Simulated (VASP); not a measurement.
Wanted: the native input for a VASP 6.6.1 run.

```
Task                   : single point
Functional             : PBEsol
Potentials or basis    : VASP PAW PBE potentials, release 64 (Na_pv, Tl_d)
Cutoff                 : 520 eV
k mesh                 : 10 × 10 × 10
Occupations            : fermi-dirac, width 0.05 eV
Spin                   : no spin polarisation
Dipole correction      : no
Further INCAR settings : ALGO = Normal; EDIFF = 1e-06; NBANDS = 28
```

The structure of NaTl lies in POSCAR:

```
NaTl
1.0
    0.0000000000      3.7844543211      3.7844543211
    3.7844543211      0.0000000000      3.7844543211
    3.7844543211      3.7844543211      0.0000000000
Na Tl
2 2
Direct
    0.5000000000      0.5000000000      0.5000000000
    0.7500000000      0.7500000000      0.7500000000
    0.0000000000      0.0000000000      0.0000000000
    0.2500000000      0.2500000000      0.2500000000
```

The input as run:

INCAR

```
SYSTEM = NaTl
PREC = Accurate
ENCUT = 520
EDIFF = 1E-6
ISMEAR = -1
SIGMA = 0.05
LREAL = .FALSE.
LASPH = .TRUE.
NELM = 80
ALGO = Normal
ISIF = 2
LWAVE = .FALSE.
LCHARG = .TRUE.
GGA = PS
LELF = .TRUE.
LVHAR = .TRUE.
NBANDS = 28
```

KPOINTS

```
Automatic mesh
0
G
  10 10 10
  0 0 0
```

Potentials or basis: VASP PAW PBE potentials, release 64 (Na_pv, Tl_d).

Command:

```sh
$ cat potpaw_PBE.64/Na_pv/POTCAR potpaw_PBE.64/Tl_d/POTCAR > POTCAR
$ mpirun -np 1 vasp_std > vasp.out
```

Results of the run:

| Property | Result |
| --- | --- |
| Pressure | -0.7 GPa |
| Band gap on the k mesh | zero (bands 20 and 21 overlap by 1.14 eV) |

Caveat: the PAW data sets were made with another functional, which shifts forces and pressure a little; spin-orbit coupling is left out, which moves the levels of the heavy elements.

It took 99 s on 1 thread of Intel(R) Xeon(R) Platinum 8488C (Sapphire Rapids), with other jobs on the host, peak memory 0.3 GiB.
